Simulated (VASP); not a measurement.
# ZrS2 with LDA: from relaxation to properties, part 5 of 5

How well does LDA reproduce what experiment finds for ZrS2? The cell is relaxed first, and properties follow on it. The start is a computed cell from the Materials Project.

VASP 6.6.1; LDA; plane waves and PAW (Zr_sv, S).

So far, gap on the k-mesh (eV): step 2 (relaxing cell and atoms (LDA)) 0.513; step 6 (density of states (LDA)) 0.476; step 7 (zone-centre phonons (LDA)) 0.513; step 8 (volume scan with LDA, volume scale 0.94) 0.435; step 9 (volume scan with LDA, volume scale 0.96) 0.463.

## Step 12: Volume scan with LDA, volume scale 1.02

File INCAR:

```
SYSTEM = ZrS2
PREC = Accurate
ENCUT = 400
EDIFF = 1E-06
NELM = 100
ISMEAR = 0
SIGMA = 0.05
LREAL = .FALSE.
ALGO = Normal
GGA = CA
NBANDS = 18
LORBIT = 11
LWAVE = .FALSE.
LCHARG = .FALSE.
KPAR = 2
ISIF = 2
```

File POSCAR:

```
ZrS2
1.0
    3.6204240734      0.0000000000      0.0000000000
   -1.8102120367      3.1353792200      0.0000000000
    0.0000000000      0.0000000000      5.6754451138
Zr S
1 2
Direct
    0.0000000000      0.0000000000      0.0000000000
    0.6666666700      0.3333333300      0.7424126878
    0.3333333300      0.6666666700      0.2575873122
```

File KPOINTS:

```
Automatic mesh
0
Gamma
7 7 4
0 0 0
```

Potentials, in the order of the species: Zr_sv and S (LDA family, release 64).

Launch:

```sh
$ mpirun -np 2 vasp_std
```

The log of the run:

```text
[... set-up lines as in an earlier step ...]
 entering main loop
       N       E                     dE             d eps       ncg     rms          rms(c)
DAV:   1     0.147116089685E+03    0.14712E+03   -0.10681E+04  1008   0.102E+03
DAV:   2    -0.173506273862E+02   -0.16447E+03   -0.16175E+03  1338   0.267E+02
DAV:   3    -0.252446136616E+02   -0.78940E+01   -0.78663E+01  1660   0.541E+01
DAV:   4    -0.253822456911E+02   -0.13763E+00   -0.13749E+00  1446   0.679E+00
[...]
DAV:  12    -0.233840721299E+02   -0.11309E-05   -0.34201E-05  1252   0.356E-02    0.293E-02
DAV:  13    -0.233840706245E+02    0.15054E-05   -0.72102E-06  1138   0.149E-02    0.829E-03
DAV:  14    -0.233840705980E+02    0.26484E-07   -0.24807E-07   656   0.308E-03
   1 F= -.23384071E+02 E0= -.23384071E+02  d E =-.187876E-11
```

The job ended after 17 s (2 MPI ranks of Intel Xeon Platinum 8488C (Sapphire Rapids), shared host; peak memory 0.26 GiB).

Parts of OUTCAR (step 12):

```text
  Total       -0.8522231     -0.8522231     -0.7687305      0.0000000      0.0000000      0.0000000
  in kB      -21.1940726    -21.1940726    -19.1176832      0.0000000      0.0000000      0.0000000
  external PRESSURE =     -20.5019428 kB  Pullay stress =       0.0000000 kB

 POSITION                                       TOTAL-FORCE (eV/Angst)
 -----------------------------------------------------------------------------------
      0.00000      0.00000      0.00000        -0.000000      0.000000     -0.000000
      1.81021      1.04513      4.21352         0.000000      0.000000      0.237037
     -0.00000      2.09025      1.46192         0.000000      0.000000     -0.237037
 -----------------------------------------------------------------------------------
    total drift:                                0.000000      0.000000     -0.000000

  FREE ENERGIE OF THE ION-ELECTRON SYSTEM (eV)
  ---------------------------------------------------
  free  energy   TOTEN  =       -23.3840705980 eV

  energy  without entropy=      -23.3840705980  energy(sigma->0) =      -23.38407060

[... 1 part as in an earlier step ...]

[... 2 further parts left out ...]
[key lines of the parts left out:]
E-fermi :   5.6590
```

The pressure falls from 0.00 to -2.05 GPa.

The run ends at a pressure of -2.05 GPa, with forces up to 0.24 eV/Å.

## Step 13: Volume scan with LDA, volume scale 1.04

INCAR is that of step 12.

File POSCAR:

```
ZrS2
1.0
    3.6439339794      0.0000000000      0.0000000000
   -1.8219669897      3.1557393958      0.0000000000
    0.0000000000      0.0000000000      5.7122996862
Zr S
1 2
Direct
    0.0000000000      0.0000000000      0.0000000000
    0.6666666700      0.3333333300      0.7424126878
    0.3333333300      0.6666666700      0.2575873122
```

KPOINTS is that of step 12.

Launch:

```sh
$ mpirun -np 2 vasp_std
```

The log of the run:

```text
[... set-up lines as in an earlier step ...]
 entering main loop
       N       E                     dE             d eps       ncg     rms          rms(c)
DAV:   1     0.139300635918E+03    0.13930E+03   -0.10484E+04  1008   0.101E+03
DAV:   2    -0.177670272928E+02   -0.15707E+03   -0.15436E+03  1336   0.265E+02
DAV:   3    -0.253040558565E+02   -0.75370E+01   -0.75084E+01  1672   0.527E+01
DAV:   4    -0.254242077636E+02   -0.12015E+00   -0.12000E+00  1430   0.637E+00
[...]
DAV:  12    -0.233613380459E+02   -0.10662E-05   -0.39362E-05  1214   0.368E-02    0.364E-02
DAV:  13    -0.233613360414E+02    0.20045E-05   -0.89968E-06  1132   0.169E-02    0.969E-03
DAV:  14    -0.233613360041E+02    0.37391E-07   -0.23985E-07   678   0.312E-03
   1 F= -.23361336E+02 E0= -.23361336E+02  d E =-.166182E-12
```

It took 17 s on 2 MPI ranks; peak memory 0.26 GiB.

From OUTCAR (step 13):

```text
  Total       -1.6554313     -1.6554313     -1.4862541      0.0000000      0.0000000      0.0000000
  in kB      -40.3774732    -40.3774732    -36.2510859      0.0000000      0.0000000      0.0000000
  external PRESSURE =     -39.0020108 kB  Pullay stress =       0.0000000 kB

 POSITION                                       TOTAL-FORCE (eV/Angst)
 -----------------------------------------------------------------------------------
      0.00000      0.00000      0.00000        -0.000000      0.000000      0.000000
      1.82197      1.05191      4.24088        -0.000000      0.000000      0.452585
     -0.00000      2.10383      1.47142         0.000000     -0.000000     -0.452585
 -----------------------------------------------------------------------------------
    total drift:                                0.000000      0.000000     -0.000000

  FREE ENERGIE OF THE ION-ELECTRON SYSTEM (eV)
  ---------------------------------------------------
  free  energy   TOTEN  =       -23.3613360041 eV

  energy  without entropy=      -23.3613360041  energy(sigma->0) =      -23.36133600

[... 1 part as in an earlier step ...]

[... 2 further parts left out ...]
[key lines of the parts left out:]
E-fermi :   5.3601
```

The pressure falls from -2.05 to -3.90 GPa.

The run ends at a pressure of -3.90 GPa, with forces up to 0.45 eV/Å.

## Step 14: Volume scan with LDA, volume scale 1.06

A prediction first. A parabola through the 6 pressures of evenly scaled cells so far, P = -0.01 -107.9 t +224 t² GPa with t = ln(V/V₁) and V₁ the volume at scale 1, gives -5.53 GPa at t = +0.0583.

INCAR is that of step 13.

File POSCAR:

```
ZrS2
1.0
    3.6671443758      0.0000000000      0.0000000000
   -1.8335721879      3.1758401887      0.0000000000
    0.0000000000      0.0000000000      5.7486847416
Zr S
1 2
Direct
    0.0000000000      0.0000000000      0.0000000000
    0.6666666700      0.3333333300      0.7424126878
    0.3333333300      0.6666666700      0.2575873122
```

KPOINTS is that of step 13.

Launch:

```sh
$ mpirun -np 2 vasp_std
```

The log of the run:

```text
[... set-up lines as in an earlier step ...]
 entering main loop
       N       E                     dE             d eps       ncg     rms          rms(c)
DAV:   1     0.136610743412E+03    0.13661E+03   -0.10494E+04  1008   0.101E+03
DAV:   2    -0.176944071236E+02   -0.15431E+03   -0.15124E+03  1300   0.262E+02
DAV:   3    -0.253102215634E+02   -0.76158E+01   -0.75857E+01  1724   0.537E+01
DAV:   4    -0.254529079241E+02   -0.14269E+00   -0.14252E+00  1370   0.660E+00
[...]
DAV:  12    -0.233246821143E+02   -0.33599E-06   -0.35687E-05  1218   0.336E-02    0.318E-02
DAV:  13    -0.233246806204E+02    0.14939E-05   -0.65617E-06  1116   0.139E-02    0.100E-02
DAV:  14    -0.233246805824E+02    0.38019E-07   -0.19233E-07   656   0.273E-03
   1 F= -.23324681E+02 E0= -.23324681E+02  d E =-.312642E-16
```

The job ended after 17 s (2 MPI ranks; peak memory 0.27 GiB).

From OUTCAR (step 14):

```text
  Total       -2.4116274     -2.4116274     -2.1618171     -0.0000000     -0.0000000      0.0000000
  in kB      -57.7119360    -57.7119360    -51.7338000     -0.0000000     -0.0000000      0.0000000
  external PRESSURE =     -55.7192240 kB  Pullay stress =       0.0000000 kB

 POSITION                                       TOTAL-FORCE (eV/Angst)
 -----------------------------------------------------------------------------------
      0.00000      0.00000      0.00000         0.000000      0.000000      0.000000
      1.83357      1.05861      4.26790         0.000000     -0.000000      0.653384
     -0.00000      2.11723      1.48079        -0.000000      0.000000     -0.653384
 -----------------------------------------------------------------------------------
    total drift:                                0.000000      0.000000      0.000000

  FREE ENERGIE OF THE ION-ELECTRON SYSTEM (eV)
  ---------------------------------------------------
  free  energy   TOTEN  =       -23.3246805824 eV

  energy  without entropy=      -23.3246805824  energy(sigma->0) =      -23.32468058

[... 1 part as in an earlier step ...]

[... 2 further parts left out ...]
[key lines of the parts left out:]
E-fermi :   5.1974
```

The pressure falls from -3.90 to -5.57 GPa. The parabola predicted -5.53 GPa, +0.04 GPa off.

## Step 15: Side by side

Times are for 2 MPI ranks of Intel Xeon Platinum 8488C (Sapphire Rapids), shared host. Results by setting:

```tsv
no.	volume scale	energy above the lowest point (meV/atom)	pressure (GPa)	gap on the k-mesh (eV)	time	memory (GiB)
1	0.94	29.1	7.528	0.4349	17 s	0.26
2	0.96	12.68	4.762	0.4632	16 s	0.26
3	0.98	3.19	2.258	0.4892	17 s	0.27
4	1	0	-0.003628	0.5136	18 s	0.27
5	1.02	2.45	-2.050	0.5358	17 s	0.26
6	1.04	10.03	-3.900	0.5563	17 s	0.26
7	1.06	22.25	-5.572	0.5751	17 s	0.27
```

## Step 16: Fit for LDA

This step: Birch-Murnaghan fit, LDA; plane waves and PAW (VASP 6.6.1).

Derived from the runs above.

Numbers from this step:

```yaml
pressure_derivative_of_the_bulk_modulus: 4.062
r_m_s_error_of_the_fit: 3.91e-6 eV/atom
minimum_inside_the_sampled_range: yes
bulk_modulus: 107.3 GPa
equilibrium_volume_of_the_fit: 21.07 Å³/atom
```

Table of energy above the fitted minimum by volume:

```tsv
volume (Å³/atom)	energy above the fitted minimum (eV/atom)
19.79	0.0291
20.21	0.0127
20.63	0.00321
21.05	1.4e-5
21.47	0.00247
21.90	0.0100
22.32	0.0223
```

The fitted volume lies +0.10 % from the relaxed one. The atoms bear forces along the scan, since they were held; freeing them would lower the modulus.

## Step 17: Outcome

```yaml
relaxed_volume: 21.05 Å³/atom
relaxed_conventional_cell_a_b_c: 3.597, 3.597, 5.638 Å; angles 90.0, 90.0, 120.0°
space_group_after_relaxing_within_0p02_a: P-3m1 (No. 164)
band_gap: 0.441 eV, indirect (least direct gap of that run 1.27 eV)
gap_among_the_points_of_the_dos_mesh_alone_an_upper_bound: 0.476 eV
highest_zone_centre_mode: 327 cm⁻¹
bulk_modulus_from_the_fit: 107 GPa
volume_from_the_fit: 21.1 Å³/atom
```

With LDA, ZrS2 relaxes to 21.05 Å³/atom in space group P-3m1 (held by the symmetry of the run), has an indirect gap of 0.441 eV and has a bulk modulus of 107 GPa at fixed shape and positions, an upper bound. Zone-centre phonons (LDA): The principal values of the ionic part of the static dielectric tensor are 1.02, 46.99 and 46.99. Zone-centre phonons (LDA): Mean Born effective charge: Zr1 5.88, S2 -2.94 e. Zone-centre phonons (LDA): The infrared spectrum is led by the line at 160 cm⁻¹. Zone-centre phonons (LDA): The highest mode in this list at Γ, 326.6 cm⁻¹, has its largest share on S (59 % of the kinetic energy). Semilocal functionals usually underestimate gaps. Spin-orbit coupling is left out; it would split some degenerate bands. Modes at Γ alone can't show that the crystal is stable at other wave vectors, and the LO-TO splitting is not included. The bonds form layers, and without a dispersion term the spacing between them, and what depends on it, is unreliable. No search among competing phases was made, and a listed structure need not be the one stable at ambient conditions. All values are for a static lattice at zero temperature.

Comparison with the measured values:

| quantity | measured | LDA |
| --- | --- | --- |
| lattice constant a (Å) | 3.663 | 3.597 (-1.8 %) |
| lattice constant c (Å) | 5.821 | 5.638 (-3.1 %) |
| band gap (least gap) (eV) | 1.68 | 0.44 (-1.24 eV) |
| Raman mode, Eg in-plane (cm⁻¹) | 248.8 | 255 (+2.6 %) |
| Raman mode, A1g out-of-plane (cm⁻¹) | 332.7 | 322 (-3.3 %) |

Measured values from arxiv:2212.01429 (2022), arxiv:2210.12074 (2022) and pmc:11193816 (2024).

Verdict: The lattice constant a is off by -1.8 %: a clear miss. The lattice constant c is off by -3.1 %: a clear miss. The band gap is off by -1.24 eV: a clear miss. Local and semilocal functionals usually give gaps below the measured ones. Zero-point and thermal motion shift the measured gap. The Raman mode is off by +2.6 %: good agreement. The Raman mode is off by -3.3 %: fair agreement. The grades are ours: good and fair within 0.7 and 1.5 % for the lattice constant a, 0.8 and 2 % for the lattice constant c and 3 and 7 % for the Raman mode. For lattice constants and Raman mode the calculation has a static lattice, without zero-point motion or thermal expansion.

[Lines on the potential files, build, host, timing and source positions are cut from VASP's logs without a mark.]

[Logs are printed without paths, hosts, clocks, repeated set-up lines and the standing remarks that a program may print on its own settings, such as how far it seeks lower states.]

[Hosts, paths, dates, database ids (printed as entryN), source tags and the programs' standing remarks are cut or masked in the printed files.]

[A measured line is paired with the nearest computed mode of its activity, which favours agreement.]

[In band tables of VASP the shares of atoms and orbitals are scaled to a sum of 1 inside the atoms' spheres.]
